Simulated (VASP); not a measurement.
# TlGeBr3 (P1) in VASP: a series of runs

The runs below take TlGeBr3 through single point, with PBEsol.

Program: VASP 6.6.1. These are calculated values, not measurements. Logs are shortened: lines on timing, memory, paths and dates and some standing lists are left out, and cuts for length are marked.

### Step 1. The cell of the first run

The typed cell holds 5 atoms: a = 5.589 Å, b = 5.589 Å, c = 5.583 Å, α = 94.59°, β = 94.59°, γ = 85.16°.

### Step 2. Single point, PBEsol

File INCAR:

```
SYSTEM = TlGeBr3
PREC     = Accurate       ! precision mode
ENCUT    = 410            ! plane-wave cutoff, eV
EDIFF    = 1E-6           ! SCF threshold, eV
ISMEAR   = -1             ! smearing method
SIGMA    = 0.052          ! smearing width, eV
LREAL    = .False.        ! projectors in reciprocal space
LASPH    = .True.         ! aspherical terms in the spheres
NELM     = 120            ! most SCF steps
ALGO     = Normal         ! electronic algorithm
ISIF     = 2              ! what is computed and relaxed
LWAVE    = .False.        ! write WAVECAR
LCHARG   = .True.         ! write CHGCAR
GGA      = PS             ! functional
LELF     = .True.         ! ELF
LVHAR    = .True.       
NBANDS   = 32             ! bands
GGA_COMPAT= .False.
```

File KPOINTS:

```
regular mesh
0
Gamma
  2 2 2
  0 0 0
```

File POSCAR:

```
TlGeBr3
1.0
    4.1118149515     -3.7816078440     -0.1745423783
    4.1118149515      3.7816078440     -0.1745423783
   -0.3709142454      0.0000000000      5.5708576718
Tl Ge Br
1 1 3
Direct
    0.0693292312      0.0659478653     -0.0795402503
    0.5156154764      0.5068062605      0.4723058955
    0.4789837701      0.9704789427      0.5117394551
    0.4751933832      0.4690018369      1.0276796530
    0.9704505205      0.4892152695      0.5162719473
```

Potentials or basis: VASP PAW PBE potentials, release 64 (Tl_d, Ge_d, Br).

On the command line:

```sh
cat potpaw_PBE.64/Tl_d/POTCAR potpaw_PBE.64/Ge_d/POTCAR potpaw_PBE.64/Br/POTCAR > POTCAR
mpirun -np 1 vasp_std > vasp.out
```

OUTCAR:

```text
SYSTEM = TlGeBr3
   PREC = Accurate
   ENCUT = 410
   EDIFF = 1E-6
   ISMEAR = -1
   LREAL = .False.
   LASPH = .True.
   NELM = 120
   ISIF = 2
   GGA = PS

 ion  position               nearest neighbor table
   1  0.069  0.066  0.920-   4 3.32   3 3.34   5 3.38
   2  0.516  0.507  0.472-   4 2.47   5 2.53   3 2.58
   3  0.479  0.970  0.512-   2 2.58   1 3.34
   4  0.475  0.469  0.028-   2 2.47   1 3.32
   5  0.970  0.489  0.516-   2 2.53   1 3.38

  LATTYP: Found a base centered monoclinic cell.
 ALAT       =     8.2310357154
 B/A-ratio  =     0.9188656142
 C/A-ratio  =     0.6783097733
 COS(beta)  =    -0.1086914109

  Lattice vectors:

 A1 = (   4.1118149515,  -3.7816078440,  -0.1745423783)
 A2 = (   4.1118149515,   3.7816078440,  -0.1745423783)
 A3 = (  -0.3709142454,   0.0000000000,   5.5708576718)

Analysis of symmetry for initial positions (statically):
=====================================================================
 Subroutine PRICEL returns:
 Original cell was already a primitive cell.

 Routine SETGRP: Setting up the symmetry group for a
 base centered monoclinic supercell.

 Subroutine GETGRP returns: Found  1 space group operations
 (whereof  1 operations were pure point group operations)
 out of a pool of  4 trial point group operations.

The static configuration has the point symmetry C_1 .

Analysis of symmetry for dynamics (positions and initial velocities):
=====================================================================
 Subroutine PRICEL returns:
 Original cell was already a primitive cell.

 Routine SETGRP: Setting up the symmetry group for a
 base centered monoclinic supercell.

 Subroutine GETGRP returns: Found  1 space group operations
 (whereof  1 operations were pure point group operations)
 out of a pool of  4 trial point group operations.

The dynamic configuration has the point symmetry C_1 .

 Subroutine INISYM returns: Found  1 space group operations
 (whereof  1 operations are pure point group operations),
 and found     1 'primitive' translations

----------------------------------------------------------------------------------------

                                     Primitive cell

  volume of cell :     172.7559

  direct lattice vectors                    reciprocal lattice vectors
     4.111814952 -3.781607844 -0.174542378     0.121945458 -0.132218892  0.008119272
     4.111814952  3.781607844 -0.174542378     0.121945458  0.132218892  0.008119272
    -0.370914245  0.000000000  5.570857672     0.007641427  0.000000000  0.180014348

  length of vectors
     5.589100565  5.589100565  5.583191970     0.180051250  0.180051250  0.180176461

  position of ions in fractional coordinates (direct lattice)
     0.069329231  0.065947865  0.920459750
     0.515615476  0.506806260  0.472305895
     0.478983770  0.970478943  0.511739455
     0.475193383  0.469001837  0.027679653
     0.970450521  0.489215270  0.516271947

  ion indices of the primitive-cell ions
   primitive index   ion index
                 1           1
                 2           2
                 3           3
                 4           4
                 5           5

----------------------------------------------------------------------------------------

 KPOINTS: regular mesh

Automatic generation of k-mesh.
 Grid dimensions read from file:
 generate k-points for:    2    2    2

 Generating k-lattice:

  Cartesian coordinates                     Fractional coordinates (reciprocal lattice)
     0.060972729 -0.066109446  0.004059636     0.500000000  0.000000000  0.000000000
     0.060972729  0.066109446  0.004059636     0.000000000  0.500000000  0.000000000
     0.003820713  0.000000000  0.090007174     0.000000000  0.000000000  0.500000000

  Length of vectors
     0.090025625  0.090025625  0.090088230

  Shift w.r.t. Gamma in fractional coordinates (k-lattice)
     0.000000000  0.000000000  0.000000000

 Subroutine IBZKPT returns following result:
 ===========================================

 Found      8 irreducible k-points:

 Following reciprocal coordinates:
            Coordinates               Weight
  0.000000  0.000000  0.000000      1.000000
  0.500000  0.000000  0.000000      1.000000
  0.000000  0.500000  0.000000      1.000000
  0.500000  0.500000  0.000000      1.000000
  0.000000  0.000000  0.500000      1.000000
  0.500000  0.000000  0.500000      1.000000
  0.000000  0.500000  0.500000      1.000000
  0.500000  0.500000  0.500000      1.000000
   k-points           NKPTS =      8   k-points in BZ     NKDIM =      8   number of bands    NBANDS=     32
   number of dos      NEDOS =    301   number of ions     NIONS =      5
   total plane-waves  NPLWV =  64000
   dimension x,y,z NGX =    40 NGY =   40 NGZ =   40
   dimension x,y,z NGXF=    80 NGYF=   80 NGZF=   80
   ions per type =               1   1   3
   NGX,Y,Z   is equivalent  to a cutoff of  11.90, 11.90, 11.91 a.u.
   NGXF,Y,Z  is equivalent  to a cutoff of  23.80, 23.80, 23.82 a.u.
 SYSTEM =  TlGeBr3
   PREC   = accura    normal or accurate (medium, high low for compatibility)
   ISTART =      0    job   : 0-new  1-cont  2-samecut
   ICHARG =      2    charge: 1-file 2-atom 10-const
   ISPIN  =      1    spin polarized calculation?
   LNONCOLLINEAR =      F non collinear calculations
   LSORBIT =      F    spin-orbit coupling
   LASPH  =      T    aspherical Exc in radial PAW
   ENCUT  =  410.0 eV  30.13 Ry    5.49 a.u.   9.23  9.23  9.22*2*pi/ulx,y,z
   NELM   =    120;   NELMIN=  2; NELMDL= -5     # of ELM steps
   EDIFF  = 0.1E-05   stopping-criterion for ELM
   LREAL  =      F    real-space projection
   EDIFFG = 0.1E-04   stopping-criterion for IOM
   NSW    =      0    number of steps for IOM
   IBRION =     -1    ionic relax: 0-MD 1-quasi-New 2-CG
   NFREE  =      0    steps in history (QN), initial steepest desc. (CG)
   ISIF   =      2    stress and relaxation
   ISYM   =      2    0-nonsym 1-usesym 2-fastsym
   POTIM  = 0.5000    time-step for ionic-motion
   TEBEG  =    0.0;   TEEND  =   0.0 temperature during run
   PSTRESS=    0.0 pullay stress
   NELECT =      48.0000    total number of electrons
   NUPDOWN=      -1.0000    fix difference up-down
   EMIN   =  10.00;   EMAX   =-10.00  energy-range for DOS
   EFERMI =   0.00;   METHOD = LEGACY
   ISMEAR =    -1;   SIGMA  =   0.05  broadening in eV -4-tet -1-fermi 0-gaus
   EFERMI_NEDOS =   21; number of points for ismear=-14 and -15
   IALGO  =     38    algorithm
   IMIX   =      4    mixing-type and parameters
     AMIX     =   0.40;   BMIX     =  1.00
     AMIX_MAG =   1.60;   BMIX_MAG =  1.00
  volume/ion in A,a.u.               =      34.55       233.16
  Fermi-wavevector in a.u.,A,eV,Ry     =   1.068262  2.018722 15.526734  1.141183
  Thomas-Fermi vector in A             =   2.203904
   LORBIT       =      0    0 simple, 1 ext, 2 COOP (PROOUT), +10 PAW based schemes
   GGA     = PS    functional components
   LHFCALC =     F    Hartree Fock is set to
   AEXX    =    0.0000 exact exchange contribution
   IVDW    =     0    specifies the selected vdW correction
   LEPSILON=     F    determine dielectric tensor
   LRPA    =     F    only Hartree local field effects (RPA)
 non-spin polarized calculation
  energy-cutoff  :      410.00
  volume of cell :      172.76
 maximum number of plane-waves:      3293
 NGX is ok and might be reduce to    40
   NGX = 19   NGY = 19   NGZ = 19

 number of electron      47.9999992 magnetization

 Free energy of the ion-electron system (eV)
  ---------------------------------------------------
  ext. energy  EPLUGINS =         0.00000000
  ---------------------------------------------------
  free energy    TOTEN  =       -15.61105938 eV

  energy without entropy =      -15.61098576  energy(sigma->0) =      -15.61102257

 E-fermi :   2.4011     XC(G=0):  -8.1780

 val. band max:        1.9806552460   @ k =   0.5000   0.5000   0.5000
 cond. band min:       2.8249703310   @ k =   0.5000   0.5000   0.5000
 fundamental gap:      0.8443150850
 Fermi energy:         2.4011383010

 k-point     1 :       0.0000    0.0000    0.0000
  band No.  band energies     occupation
      1     -23.0452      2.00000
      2     -23.0389      2.00000
      3     -23.0202      2.00000
      4     -23.0150      2.00000
      5     -23.0018      2.00000
      6     -13.7329      2.00000
[... 24 lines left out ...]
     31       7.4838      0.00000
     32       7.9641      0.00000

 k-point     2 :       0.5000    0.0000    0.0000
  band No.  band energies     occupation
      1     -23.0447      2.00000
      2     -23.0385      2.00000
      3     -23.0199      2.00000
      4     -23.0147      2.00000
      5     -23.0018      2.00000
      6     -13.5486      2.00000
[... 24 lines left out ...]
     31       8.1645      0.00000
     32       8.5294      0.00000

 k-point     3 :       0.0000    0.5000    0.0000
  band No.  band energies     occupation
      1     -23.0444      2.00000
      2     -23.0388      2.00000
      3     -23.0200      2.00000
      4     -23.0147      2.00000
      5     -23.0018      2.00000
      6     -13.5656      2.00000
[... 24 lines left out ...]
     31       8.2526      0.00000
     32       8.5097      0.00000

 k-point     4 :       0.5000    0.5000    0.0000
  band No.  band energies     occupation
      1     -23.0439      2.00000
      2     -23.0387      2.00000
      3     -23.0200      2.00000
      4     -23.0146      2.00000
      5     -23.0018      2.00000
      6     -13.4108      2.00000
[... 24 lines left out ...]
     31       8.7976      0.00000
     32       9.0774      0.00000

 k-point     5 :       0.0000    0.0000    0.5000
  band No.  band energies     occupation
      1     -23.0451      2.00000
      2     -23.0383      2.00000
      3     -23.0197      2.00000
      4     -23.0148      2.00000
      5     -23.0018      2.00000
      6     -13.5075      2.00000
[... 24 lines left out ...]
     31       7.9370      0.00000
     32       8.5060      0.00000

 k-point     6 :       0.5000    0.0000    0.5000
  band No.  band energies     occupation
      1     -23.0447      2.00000
      2     -23.0380      2.00000
      3     -23.0196      2.00000
      4     -23.0148      2.00000
      5     -23.0019      2.00000
      6     -13.4136      2.00000
[... 24 lines left out ...]
     31       8.8167      0.00000
     32       9.0438      0.00000

 k-point     7 :       0.0000    0.5000    0.5000
  band No.  band energies     occupation
      1     -23.0444      2.00000
      2     -23.0383      2.00000
      3     -23.0197      2.00000
      4     -23.0148      2.00000
      5     -23.0018      2.00000
      6     -13.4148      2.00000
[... 24 lines left out ...]
     31       8.8430      0.00000
     32       9.0138      0.00000

 k-point     8 :       0.5000    0.5000    0.5000
  band No.  band energies     occupation
      1     -23.0439      2.00000
      2     -23.0381      2.00000
      3     -23.0195      2.00000
      4     -23.0147      2.00000
      5     -23.0019      2.00000
      6     -13.3919      2.00000
[... 24 lines left out ...]
     31       8.3329      0.00000
     32       9.1656      0.00000

------------------------ aborting loop because EDIFF is reached ----------------------------------------

  FORCE on cell =-STRESS in cart. coord.  units (eV):
  Direction    XX          YY          ZZ          XY          YZ          ZX
  --------------------------------------------------------------------------------------
  -------------------------------------------------------------------------------------
  Total        1.2658867      1.1475637      1.5311942     -0.1582353      0.0323037     -0.2647355
  in kB       11.7401191     10.6427645     14.2006402     -1.4675098      0.2995914     -2.4552169
  external PRESSURE =      12.1945079 kB  Pullay stress =       0.0000000 kB

 VOLUME and BASIS-vectors are now :
 -----------------------------------------------------------------------------
  energy-cutoff  :      410.00
  volume of cell :      172.76
      direct lattice vectors                 reciprocal lattice vectors
     4.111814952 -3.781607844 -0.174542378     0.121945458 -0.132218892  0.008119272
     4.111814952  3.781607844 -0.174542378     0.121945458  0.132218892  0.008119272
    -0.370914245  0.000000000  5.570857672     0.007641427  0.000000000  0.180014348

 POSITION                                       TOTAL-FORCE (eV/Angst)
 -----------------------------------------------------------------------------------
      0.21482     -0.01279      5.10414         0.137547     -0.013145     -0.137575
      4.02882     -0.03331      2.45269         0.551343      0.045200     -0.074319
      5.77011      1.85864      2.59784        -0.307173      0.015762      0.157248
      3.87209     -0.02341     -0.01060        -0.227073     -0.001071     -0.122449
      5.81038     -1.81984      2.62130        -0.154645     -0.046747      0.177095
 -----------------------------------------------------------------------------------
    total drift:                               -0.000468      0.002372      0.002034

  FREE ENERGIE OF THE ION-ELECTRON SYSTEM (eV)
  ---------------------------------------------------
  free  energy   TOTEN  =       -15.6110593831 eV

  energy  without entropy=      -15.6109857584  energy(sigma->0) =      -15.61102257
```

Run time: 81 s. Hardware: 1 thread of Intel Xeon (Emerald Rapids), shared host; peak memory 0.25 GiB.

What came out:

| Quantity | Value |
| --- | --- |
| Free energy | -15.6111 eV |
| Pressure | 1.2 GPa |
| Largest force | 0.558 eV/Å |
| Band gap on the k mesh | 0.84 eV |

Forces on the atoms (eV/Å):
```
Tl   0.138 -0.013 -0.138
Ge   0.551  0.045 -0.074
Br  -0.307  0.016  0.157
Br  -0.227 -0.001 -0.122
Br  -0.155 -0.047  0.177
```

Levels at points of the mesh, in eV from the valence-band top:
| k point | band 22 | band 23 | band 24 | band 25 | band 26 | band 27 |
| --- | --- | --- | --- | --- | --- | --- |
| (0.00, 0.00, 0.00) | -2.54 | -2.43 | -2.31 | 2.74 | 2.78 | 2.87 |
| (0.50, 0.00, 0.00) | -2.41 | -2.35 | -1.72 | 1.72 | 2.09 | 3.06 |
| (0.00, 0.50, 0.00) | -2.41 | -2.39 | -1.62 | 1.70 | 2.04 | 3.10 |
| (0.50, 0.50, 0.00) | -2.61 | -1.93 | -0.78 | 1.47 | 1.59 | 2.63 |
| (0.00, 0.00, 0.50) | -2.41 | -2.26 | -1.82 | 1.70 | 2.27 | 3.02 |
| (0.50, 0.00, 0.50) | -2.56 | -2.06 | -0.88 | 1.49 | 1.80 | 2.62 |
| (0.00, 0.50, 0.50) | -2.58 | -2.02 | -0.83 | 1.44 | 1.78 | 2.62 |
| (0.50, 0.50, 0.50) | -2.00 | -1.90 | 0.00 | 0.84 | 0.99 | 1.27 |

Caveat: the k points lie up to 0.57 Å⁻¹ apart; the atoms stand as in a frame of molecular dynamics; the PAW data sets were made with another functional, which shifts forces and pressure a little; spin-orbit coupling is left out, which moves the levels of the heavy elements.

(Part 1 of 2 ends here.)
